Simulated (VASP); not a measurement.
# AgB2 (P6/mmm) in VASP: a series of runs, part 2 of 2

VASP 6.6.1. Earlier steps stand in the parts before.

### 4 Single point, r2SCAN

INCAR

```
SYSTEM = AgB2
PREC = Accurate
ENCUT = 340
EDIFF = 1E-6
ISMEAR = 0
SIGMA = 0.05
LREAL = .False.
LASPH = .True.
NELM = 100
ALGO = Normal
ISIF = 2
LWAVE = .False.
LCHARG = .False.
METAGGA = R2SCAN
LMIXTAU = .True.
ADDGRID = .False.
```

KPOINTS

```
regular mesh
0
Gamma
  2 2 2
  0 0 0
```

POSCAR

```
AgB2
1.0
    3.0000000000      0.0000000000      0.0000000000
   -1.5000000000      2.5980762114      0.0000000000
    0.0000000000      0.0000000000      3.2400000000
Ag B
1 2
Direct
    0.0172000000      0.0014340000     -0.0107780000
    0.6537670000      0.3220700000      0.4709270000
    0.3421410000      0.7037590000      0.5156140000
```

Potentials or basis: VASP PAW PBE potentials, release 64 (Ag, B).

On the command line:

```sh
> cat potpaw_PBE.64/Ag/POTCAR potpaw_PBE.64/B/POTCAR > POTCAR
> mpirun -np 1 vasp_std > vasp.out
```

OUTCAR:

```text
SYSTEM = AgB2
   PREC = Accurate
   ENCUT = 340
   EDIFF = 1E-6
   ISMEAR = 0
   LREAL = .False.
   LASPH = .True.
   NELM = 100
   ISIF = 2
   METAGGA = R2SCAN

 Found      8 irreducible k-points:

 Following reciprocal coordinates:
            Coordinates               Weight
  0.000000  0.000000  0.000000      1.000000
  0.500000 -0.000000  0.000000      1.000000
  0.000000  0.500000  0.000000      1.000000
  0.500000  0.500000  0.000000      1.000000
  0.000000  0.000000  0.500000      1.000000
  0.500000 -0.000000  0.500000      1.000000
   k-points           NKPTS =      8   k-points in BZ     NKDIM =      8   number of bands    NBANDS=     12
   number of dos      NEDOS =    301   number of ions     NIONS =      3
   total plane-waves  NPLWV =   6480
   dimension x,y,z NGX =    18 NGY =   18 NGZ =   20
   dimension x,y,z NGXF=    36 NGYF=   36 NGZF=   40
   ions per type =               1   2
   NGX,Y,Z   is equivalent  to a cutoff of   9.97,  9.97, 10.26 a.u.
   NGXF,Y,Z  is equivalent  to a cutoff of  19.95, 19.95, 20.52 a.u.
 SYSTEM =  AgB2
   PREC   = accura    normal or accurate (medium, high low for compatibility)
   ISTART =      0    job   : 0-new  1-cont  2-samecut
   ICHARG =      2    charge: 1-file 2-atom 10-const
   ISPIN  =      1    spin polarized calculation?
   LNONCOLLINEAR =      F non collinear calculations
   LSORBIT =      F    spin-orbit coupling
   LASPH  =      T    aspherical Exc in radial PAW
   ENCUT  =  340.0 eV  24.99 Ry    5.00 a.u.   4.51  4.51  4.87*2*pi/ulx,y,z
   NELM   =    100;   NELMIN=  2; NELMDL= -5     # of ELM steps
   EDIFF  = 0.1E-05   stopping-criterion for ELM
   LREAL  =      F    real-space projection
   EDIFFG = 0.1E-04   stopping-criterion for IOM
   NSW    =      0    number of steps for IOM
   IBRION =     -1    ionic relax: 0-MD 1-quasi-New 2-CG
   NFREE  =      0    steps in history (QN), initial steepest desc. (CG)
   ISIF   =      2    stress and relaxation
   ISYM   =      2    0-nonsym 1-usesym 2-fastsym
   POTIM  = 0.5000    time-step for ionic-motion
   TEBEG  =    0.0;   TEEND  =   0.0 temperature during run
   PSTRESS=    0.0 pullay stress
   NELECT =      17.0000    total number of electrons
   NUPDOWN=      -1.0000    fix difference up-down
   EMIN   =  10.00;   EMAX   =-10.00  energy-range for DOS
   EFERMI =   0.00;   METHOD = LEGACY
   ISMEAR =     0;   SIGMA  =   0.05  broadening in eV -4-tet -1-fermi 0-gaus
   EFERMI_NEDOS =   21; number of points for ismear=-14 and -15
   IALGO  =     38    algorithm
   IMIX   =      4    mixing-type and parameters
     AMIX     =   0.40;   BMIX     =  1.00
     AMIX_MAG =   1.60;   BMIX_MAG =  1.00
  volume/ion in A,a.u.               =       8.42        56.81
  Fermi-wavevector in a.u.,A,eV,Ry     =   1.434779  2.711340 28.008838  2.058591
  Thomas-Fermi vector in A             =   2.554150
   LORBIT       =      0    0 simple, 1 ext, 2 COOP (PROOUT), +10 PAW based schemes
   METAGGA = R2SCAN    functional components
   LHFCALC =     F    Hartree Fock is set to
   AEXX    =    0.0000 exact exchange contribution
   IVDW    =     0    specifies the selected vdW correction
   LEPSILON=     F    determine dielectric tensor
   LRPA    =     F    only Hartree local field effects (RPA)
 non-spin polarized calculation
 Gauss-broadening in eV      SIGMA  =   0.05
  energy-cutoff  :      340.00
  volume of cell :       25.25
 maximum number of plane-waves:       370
   NGX =  9   NGY =  9   NGZ =  9

 number of electron      17.0000007 magnetization

 Free energy of the ion-electron system (eV)
  ---------------------------------------------------
  ext. energy  EPLUGINS =         0.00000000
  ---------------------------------------------------
  free energy    TOTEN  =       -32.10695970 eV

  energy without entropy =      -32.10167735  energy(sigma->0) =      -32.10431852

 E-fermi :  11.4499     XC(G=0): -14.2251

 val. band max:       11.4040064004   @ k =   0.0000   0.0000   0.5000
 cond. band min:      11.4816336085   @ k =   0.0000   0.5000   0.5000
 fundamental gap:      0.0776272081
 Fermi energy:        11.4499021444

 k-point     1 :       0.0000    0.0000    0.0000
  band No.  band energies     occupation
      1      -4.4580      2.00000
      2       3.3731      2.00000
      3       3.7968      2.00000
      4       3.9761      2.00000
      5       5.3907      2.00000
      6       5.5694      2.00000
      7       7.4441      2.00000
      8      11.0287      2.00000
      9      12.6902      0.00000
     10      15.5197      0.00000
     11      16.4559      0.00000
     12      17.4803      0.00000

 k-point     2 :       0.5000   -0.0000    0.0000
  band No.  band energies     occupation
      1      -0.2314      2.00000
      2       0.2084      2.00000
      3       2.9578      2.00000
      4       3.4034      2.00000
      5       5.1974      2.00000
      6       6.0832      2.00000
      7       7.1037      2.00000
      8       7.3201      2.00000
      9      14.0587      0.00000
     10      15.2262      0.00000
     11      17.1737      0.00000
     12      17.6150      0.00000

 k-point     3 :       0.0000    0.5000    0.0000
  band No.  band energies     occupation
      1      -0.6353      2.00000
      2       0.4407      2.00000
      3       3.2024      2.00000
      4       3.4608      2.00000
      5       5.0737      2.00000
      6       6.0701      2.00000
      7       7.3056      2.00000
      8       7.5094      2.00000
      9      12.9618      0.00000
     10      15.7133      0.00000
     11      17.4796      0.00000
     12      17.6442      0.00000

 k-point     4 :       0.5000    0.5000    0.0000
  band No.  band energies     occupation
      1      -0.2294      2.00000
      2       0.2225      2.00000
      3       2.9463      2.00000
      4       3.4215      2.00000
      5       5.2158      2.00000
      6       6.0754      2.00000
      7       7.0226      2.00000
      8       7.3205      2.00000
      9      14.0722      0.00000
     10      15.1988      0.00000
     11      17.2530      0.00000
     12      17.6507      0.00000

 k-point     5 :       0.0000    0.0000    0.5000
  band No.  band energies     occupation
      1      -2.3062      2.00000
      2       0.7434      2.00000
      3       4.4249      2.00000
      4       4.5318      2.00000
      5       4.6405      2.00000
      6       4.8629      2.00000
      7       5.7437      2.00000
      8       9.5893      2.00000
      9      11.4040      1.80576
     10      18.0024      0.00000
     11      19.0451      0.00000
     12      20.6008      0.00000

 k-point     6 :       0.5000   -0.0000    0.5000
  band No.  band energies     occupation
      1      -0.9400      2.00000
      2       2.3621      2.00000
      3       2.7483      2.00000
      4       3.2199      2.00000
      5       5.9155      2.00000
      6       5.9935      2.00000
      7       6.1851      2.00000
      8       9.2353      2.00000
      9      10.9312      2.00000
     10      11.9833      0.00000
     11      16.1229      0.00000
     12      20.4307      0.00000

 [... further k-points ...]

------------------------ aborting loop because EDIFF is reached ----------------------------------------

  FORCE on cell =-STRESS in cart. coord.  units (eV):
  Direction    XX          YY          ZZ          XY          YZ          ZX
  --------------------------------------------------------------------------------------
  -------------------------------------------------------------------------------------
  Total        5.1547081     12.5299607     10.0894805     -0.0355065     -0.4428850     -0.0812323
  in kB      327.0367129    794.9542554    640.1197610     -2.2526862    -28.0985158     -5.1537254
  external PRESSURE =     587.3702431 kB  Pullay stress =       0.0000000 kB

 VOLUME and BASIS-vectors are now :
 -----------------------------------------------------------------------------
  energy-cutoff  :      340.00
  volume of cell :       25.25
      direct lattice vectors                 reciprocal lattice vectors
     3.000000000  0.000000000  0.000000000     0.333333333  0.192450090  0.000000000
    -1.500000000  2.598076211  0.000000000     0.000000000  0.384900179  0.000000000
     0.000000000  0.000000000  3.240000000     0.000000000  0.000000000  0.308641975

 POSITION                                       TOTAL-FORCE (eV/Angst)
 -----------------------------------------------------------------------------------
      0.04945      0.00373      3.20508        -0.571793     -0.062082      0.254727
      1.47820      0.83676      1.52580         0.243844      0.424106      1.287174
     -0.02922      1.82842      1.67059         0.327949     -0.362024     -1.541901
 -----------------------------------------------------------------------------------
    total drift:                                0.000015      0.000136     -0.000102

  FREE ENERGIE OF THE ION-ELECTRON SYSTEM (eV)
  ---------------------------------------------------
  free  energy   TOTEN  =       -32.1069596983 eV

  energy  without entropy=      -32.1016773476  energy(sigma->0) =      -32.10431852
```

OSZICAR:

```text
N       E                     dE             d eps       ncg     rms          rms(c)
DAV:   1     0.347593158660E+02    0.34759E+02   -0.62828E+03   200   0.935E+02
DAV:   2    -0.375686418449E+02   -0.72328E+02   -0.66974E+02   232   0.229E+02
DAV:   3    -0.392981444058E+02   -0.17295E+01   -0.17164E+01   216   0.357E+01
DAV:   4    -0.393079206340E+02   -0.97762E-02   -0.97308E-02   220   0.283E+00
DAV:   5    -0.393080506479E+02   -0.13001E-03   -0.13001E-03   216   0.272E-01    0.202E+01
DAV:   6    -0.323182516605E+02    0.69898E+01   -0.16508E+01   208   0.588E+01    0.191E+01
DAV:   7    -0.321933345572E+02    0.12492E+00   -0.15593E+00   208   0.172E+01    0.832E+00
DAV:   8    -0.321040444425E+02    0.89290E-01   -0.67993E-01   212   0.520E+00    0.322E+00
DAV:   9    -0.321120236760E+02   -0.79792E-02   -0.30441E-02   220   0.224E+00    0.153E+00
DAV:  10    -0.321060476313E+02    0.59760E-02   -0.75550E-03   200   0.923E-01    0.989E-01
DAV:  11    -0.321055457567E+02    0.50187E-03   -0.10234E-02   208   0.110E+00    0.116E-01
DAV:  12    -0.321067664331E+02   -0.12207E-02   -0.27015E-03   216   0.573E-01    0.203E-01
DAV:  13    -0.321070179501E+02   -0.25152E-03   -0.12348E-03   204   0.334E-01    0.184E-01
DAV:  14    -0.321069352427E+02    0.82707E-04   -0.24446E-04   192   0.173E-01    0.495E-02
DAV:  15    -0.321069528128E+02   -0.17570E-04   -0.57643E-05   196   0.837E-02    0.169E-02
DAV:  16    -0.321069595370E+02   -0.67242E-05   -0.78624E-06   220   0.340E-02    0.602E-03
DAV:  17    -0.321069596983E+02   -0.16129E-06   -0.89792E-07   100   0.123E-02
   1 F= -.32106960E+02 E0= -.32104319E+02  d E =-.528235E-02
```

It took 7.7 s on 1 thread of Intel Xeon 6975P-C (Granite Rapids), shared host; peak memory 0.12 GiB.

The run converged, but some of its settings lie outside the range that counts as converged, so its numbers aren't taken as properties of the crystal.

Results:

```
Free energy            : -32.1070 eV
Largest force          : 1.617 eV/Å
Band gap on the k mesh : none (metal or under the smearing width)
```

Caveat: the k mesh is coarse (spacing up to 1.21 Å⁻¹), so the values aren't converged; the cutoff is under 1.25 times the usual one of these potentials, so pressure, stress and relaxed cells hold a basis-set (Pulay) error; the PAW data sets were made with another functional, which shifts forces and pressure a little.

### 5 Single point, r2SCAN

Edit INCAR of step 4 so:

```diff
@@ -2,3 +2,3 @@
 PREC = Accurate
-ENCUT = 340
+ENCUT = 400
 EDIFF = 1E-6
```

KPOINTS is that of step 4.

POSCAR

```
AgB2
1.0
    3.0000000000      0.0000000000      0.0000000000
   -1.5000000000      2.5980762114      0.0000000000
    0.0000000000      0.0000000000      3.2400000000
Ag B
1 2
Direct
    0.0000000000      0.0000000000      0.0000000000
    0.6666666667      0.3333333333      0.5000000000
    0.3333333333      0.6666666667      0.5000000000
```

On the command line:

```sh
> cat potpaw_PBE.64/Ag/POTCAR potpaw_PBE.64/B/POTCAR > POTCAR
> mpirun -np 1 vasp_std > vasp.out
```

It took 10 s on 1 thread of Intel Xeon 6975P-C (Granite Rapids), shared host; peak memory 0.13 GiB.

These settings aren't checked as converged: the numbers below hold their error.

Results:

* Free energy: -32.2131 eV
* Pressure: 57.5 GPa
* Band gap on the k mesh: none (metal or under the smearing width)

Caveat: the k mesh is coarse (spacing up to 1.21 Å⁻¹), so the values aren't converged; the pressure on the cell as given is tens of GPa; the PAW data sets were made with another functional, which shifts forces and pressure a little.
